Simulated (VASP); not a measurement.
# HfNi (Cmcm) in VASP: single point with PBEsol

Aim: the single point of HfNi with PBEsol.

Program: VASP 6.6.1. These are calculated values, not measurements. Logs are shortened: lines on timing, memory, paths and dates and some standing lists are left out, and cuts for length are marked.

## Step 1: The cell of the first run

It takes space group Cmcm (No. 63, orthorhombic). Conventional cell: a = 2.972 Å, b = 9.129 Å, c = 3.746 Å, α = 90.00°, β = 90.00°, γ = 90.00°. Within 3.2 Å of Hf (site symmetry m2m) lie 7 Ni at 2.44 to 2.53 Å and 8 Hf at 2.97 to 3.15 Å. Within 3.2 Å of Ni (site symmetry m2m) lie 4 Ni at 2.42 to 2.97 Å and 7 Hf at 2.44 to 2.53 Å.

## Step 2: Single point, PBEsol, collinear spin, ferromagnetic start (12.70 Å³/atom)

The input, INCAR:

```
SYSTEM = HfNi
ALGO     = Normal         ! electronic algorithm
EDIFF    = 1E-6           ! SCF threshold, eV
ENCUT    = 600            ! plane-wave cutoff, eV
GGA      = PS             ! functional
GGA_COMPAT= .FALSE.      
ISIF     = 2              ! what is computed and relaxed
ISMEAR   = -1             ! smearing method
ISPIN    = 2              ! spin polarisation
LASPH    = .TRUE.         ! aspherical terms in the spheres
LCHARG   = .FALSE.        ! write CHGCAR
LMAXMIX  = 4              ! l up to which the mixer works
LORBIT   = 11             ! projections on sites
LREAL    = .FALSE.        ! projectors in reciprocal space
LWAVE    = .FALSE.        ! write WAVECAR
MAGMOM   = 0.6 0.6 1.5 1.5 ! initial moments
NBANDS   = 32             ! bands
NELM     = 200            ! most SCF steps
PREC     = Accurate       ! precision mode
SIGMA    = 0.08           ! smearing width, eV
```

The input, KPOINTS:

```
k-points
0
G
  9 9 7
  0 0 0
```

The input, POSCAR:

```
HfNi
1.0
    1.4861718180     -4.5644828156      0.0000000000
    1.4861718180      4.5644828156      0.0000000000
    0.0000000000      0.0000000000      3.7456632672
Hf Ni
2 2
Direct
    0.8610144000      0.1389856000      0.7500000000
    0.1389856000      0.8610144000      0.2500000000
    0.5842545100      0.4157454900      0.7500000000
    0.4157454900      0.5842545100      0.2500000000
```

Potentials or basis: VASP PAW PBE potentials, release 64 (Hf_pv, Ni).

Started as:

```bash
$ cat potpaw_PBE.64/Hf_pv/POTCAR potpaw_PBE.64/Ni/POTCAR > POTCAR
$ mpirun -np 1 vasp_std > vasp.out
```

OUTCAR:

```text
SYSTEM = HfNi
   EDIFF = 1E-6
   ENCUT = 600
   GGA = PS
   ISIF = 2
   ISMEAR = -1
   ISPIN = 2
   LASPH = .TRUE.
   LORBIT = 11
   LREAL = .FALSE.
   NELM = 200
   PREC = Accurate

 ion  position               nearest neighbor table
   1  0.861  0.139  0.750-   4 2.44   4 2.44   4 2.44   4 2.44   3 2.52   3 2.52   3 2.53   2 3.13
                             2 3.13   2 3.13   2 3.13   2 3.15   2 3.15
   2  0.139  0.861  0.250-   3 2.44   3 2.44   3 2.44   3 2.44   4 2.52   4 2.52   4 2.53   1 3.13
                             1 3.13   1 3.13   1 3.13   1 3.15   1 3.15
   3  0.584  0.416  0.750-   4 2.42   4 2.42   2 2.44   2 2.44   2 2.44   2 2.44   1 2.52   1 2.52
                             1 2.53
   4  0.416  0.584  0.250-   3 2.42   3 2.42   1 2.44   1 2.44   1 2.44   1 2.44   2 2.52   2 2.52
                             2 2.53

  LATTYP: Found a base centered orthorhombic cell.
 ALAT       =     2.9723436360
 B/A-ratio  =     3.0713022279
 C/A-ratio  =     1.2601716779

  Lattice vectors:

 A1 = (   1.4861718180,  -4.5644828156,   0.0000000000)
 A2 = (   1.4861718180,   4.5644828156,   0.0000000000)
 A3 = (   0.0000000000,   0.0000000000,   3.7456632672)

Analysis of symmetry for initial positions (statically):
=====================================================================
 Subroutine PRICEL returns:
 Original cell was already a primitive cell.

 Routine SETGRP: Setting up the symmetry group for a
 base centered orthorhombic supercell.

 Subroutine GETGRP returns: Found  8 space group operations
 (whereof  4 operations were pure point group operations)
 out of a pool of  8 trial point group operations.

The static configuration has the point symmetry C_2h.
 The point group associated with its full space group is D_2h.

Analysis of symmetry for dynamics (positions and initial velocities):
=====================================================================
 Subroutine PRICEL returns:
 Original cell was already a primitive cell.

 Routine SETGRP: Setting up the symmetry group for a
 base centered orthorhombic supercell.

 Subroutine GETGRP returns: Found  8 space group operations
 (whereof  4 operations were pure point group operations)
 out of a pool of  8 trial point group operations.

The dynamic configuration has the point symmetry C_2h.
 The point group associated with its full space group is D_2h.

Analysis of structural, dynamic, and magnetic symmetry:
=====================================================================
 Subroutine PRICEL returns:
 Original cell was already a primitive cell.

 Routine SETGRP: Setting up the symmetry group for a
 base centered orthorhombic supercell.
[... 139 lines left out ...]
   LEPSILON=     F    determine dielectric tensor
   LRPA    =     F    only Hartree local field effects (RPA)
 spin polarized calculation
  energy-cutoff  :      600.00
  volume of cell :       50.82
 maximum number of plane-waves:      1719
   NGX = 19   NGY = 19   NGZ = 15

 number of electron      39.9999982 magnetization      -0.0015214

 number of electron      39.9999982 magnetization       0.0000016

 Free energy of the ion-electron system (eV)
  ---------------------------------------------------
  ext. energy  EPLUGINS =         0.00000000
  ---------------------------------------------------
  free energy    TOTEN  =       -33.76064045 eV

  energy without entropy =      -33.71378958  energy(sigma->0) =      -33.73721501

 E-fermi :   9.0555     XC(G=0): -13.4788

 val. band max:        9.0542419656   @ k =   0.3333   0.1111   0.1429
 cond. band min:       9.0639167180   @ k =   0.1111   0.1111   0.2857
 fundamental gap:      0.0096747524
 Fermi energy:         9.0554609903

 spin component 1

 k-point     1 :       0.0000    0.0000    0.0000
  band No.  band energies     occupation
      1     -21.3441      1.00000
      2     -21.2322      1.00000
      3     -20.7945      1.00000
      4     -20.6889      1.00000
      5     -20.6560      1.00000
      6     -20.5788      1.00000
[... 829 lines left out ...]
     31      19.9091      0.00000
     32      21.0173      0.00000

 [... further k-points ...]

 spin component 2

 k-point     1 :       0.0000    0.0000    0.0000
  band No.  band energies     occupation
      1     -21.3441      1.00000
      2     -21.2322      1.00000
      3     -20.7945      1.00000
      4     -20.6889      1.00000
      5     -20.6560      1.00000
      6     -20.5788      1.00000
[... 829 lines left out ...]
     31      19.9091      0.00000
     32      21.0173      0.00000

 [... further k-points ...]

------------------------ aborting loop because EDIFF is reached ----------------------------------------

  FORCE on cell =-STRESS in cart. coord.  units (eV):
  Direction    XX          YY          ZZ          XY          YZ          ZX
  --------------------------------------------------------------------------------------
  -------------------------------------------------------------------------------------
  Total       16.3198525     16.7326321     17.9449578      0.0000000      0.0000000      0.0000000
  in kB      514.5261917    527.5401505    565.7618994      0.0000000      0.0000000      0.0000000
  external PRESSURE =     535.9427472 kB  Pullay stress =       0.0000000 kB

 VOLUME and BASIS-vectors are now :
 -----------------------------------------------------------------------------
  energy-cutoff  :      600.00
  volume of cell :       50.82
      direct lattice vectors                 reciprocal lattice vectors
     1.486171818 -4.564482816  0.000000000     0.336434855 -0.109541436  0.000000000
     1.486171818  4.564482816  0.000000000     0.336434855  0.109541436  0.000000000
     0.000000000  0.000000000  3.745663267     0.000000000  0.000000000  0.266975414

 POSITION                                       TOTAL-FORCE (eV/Angst)
 -----------------------------------------------------------------------------------
      1.48617     -3.29569      2.80925         0.000000      0.998271     -0.000000
      1.48617      3.29569      0.93642         0.000000     -0.998271      0.000000
      1.48617     -0.76916      2.80925         0.000000     -0.284105      0.000000
      1.48617      0.76916      0.93642         0.000000      0.284105      0.000000
 -----------------------------------------------------------------------------------
    total drift:                                0.000000      0.000000     -0.000000

  FREE ENERGIE OF THE ION-ELECTRON SYSTEM (eV)
  ---------------------------------------------------
  free  energy   TOTEN  =       -33.7606404524 eV

  energy  without entropy=      -33.7137895761  energy(sigma->0) =      -33.73721501

 total charge

# of ion       s       p       d       tot
------------------------------------------
    1        0.450   6.665   1.924   9.039
    2        0.450   6.665   1.924   9.039
    3        0.726   0.713   8.464   9.904
    4        0.726   0.713   8.464   9.904
--------------------------------------------------
tot          2.353  14.756  20.776  37.886

 magnetization (x)

# of ion       s       p       d       tot
------------------------------------------
    1        0.000  -0.000   0.000   0.000
    2        0.000  -0.000   0.000   0.000
    3       -0.000  -0.000   0.000   0.000
    4       -0.000  -0.000   0.000   0.000
--------------------------------------------------
tot          0.000  -0.000   0.000   0.000
```

stdout:

```text
POSCAR found type information on POSCAR HfNi
 POSCAR found :  2 types and       4 ions
 scaLAPACK will be used
 -----------------------------------------------------------------------------
|                                                                             |
|                                                                             |
|     You enforced a specific xc type in the INCAR file but a different       |
|     I HOPE YOU KNOW WHAT YOU ARE DOING!                                     |
|                                                                             |
 -----------------------------------------------------------------------------

 LDA part: xc-table for (Slater+PW92), standard interpolation
 POSCAR, INCAR and KPOINTS ok, starting setup
 FFT: planning ... GRIDC
 FFT: planning ... GRID_SOFT
 FFT: planning ... GRID
 WAVECAR not read
 entering main loop
```

Run time: 5.3 min. Hardware: 1 thread of Intel Xeon 6975P-C (Granite Rapids), shared host; peak memory 0.44 GiB.

What came out:

```yaml
Free_energy: -33.7606 eV
Pressure: 53.6 GPa
Largest_force: 0.998 eV/Å
Band_gap_on_the_k_mesh: zero (filled and empty bands overlap)
Net_moment: 0.00 μB per cell
Valence_electrons_inside_the_program's_atomic_spheres: Hf 9.04; Ni 9.90
```

Forces in eV/Å, atoms in the order of the input:
```
Hf   0.000  0.998  0.000
Hf   0.000 -0.998  0.000
Ni   0.000 -0.284  0.000
Ni   0.000  0.284  0.000
```

Caveat: the stress differs along the axes, from 51 to 57 GPa; the moments typed at the start vanished in this run; the PAW data sets were made with another functional, which shifts forces and pressure a little; spin-orbit coupling is left out, which moves the levels of the heavy elements.
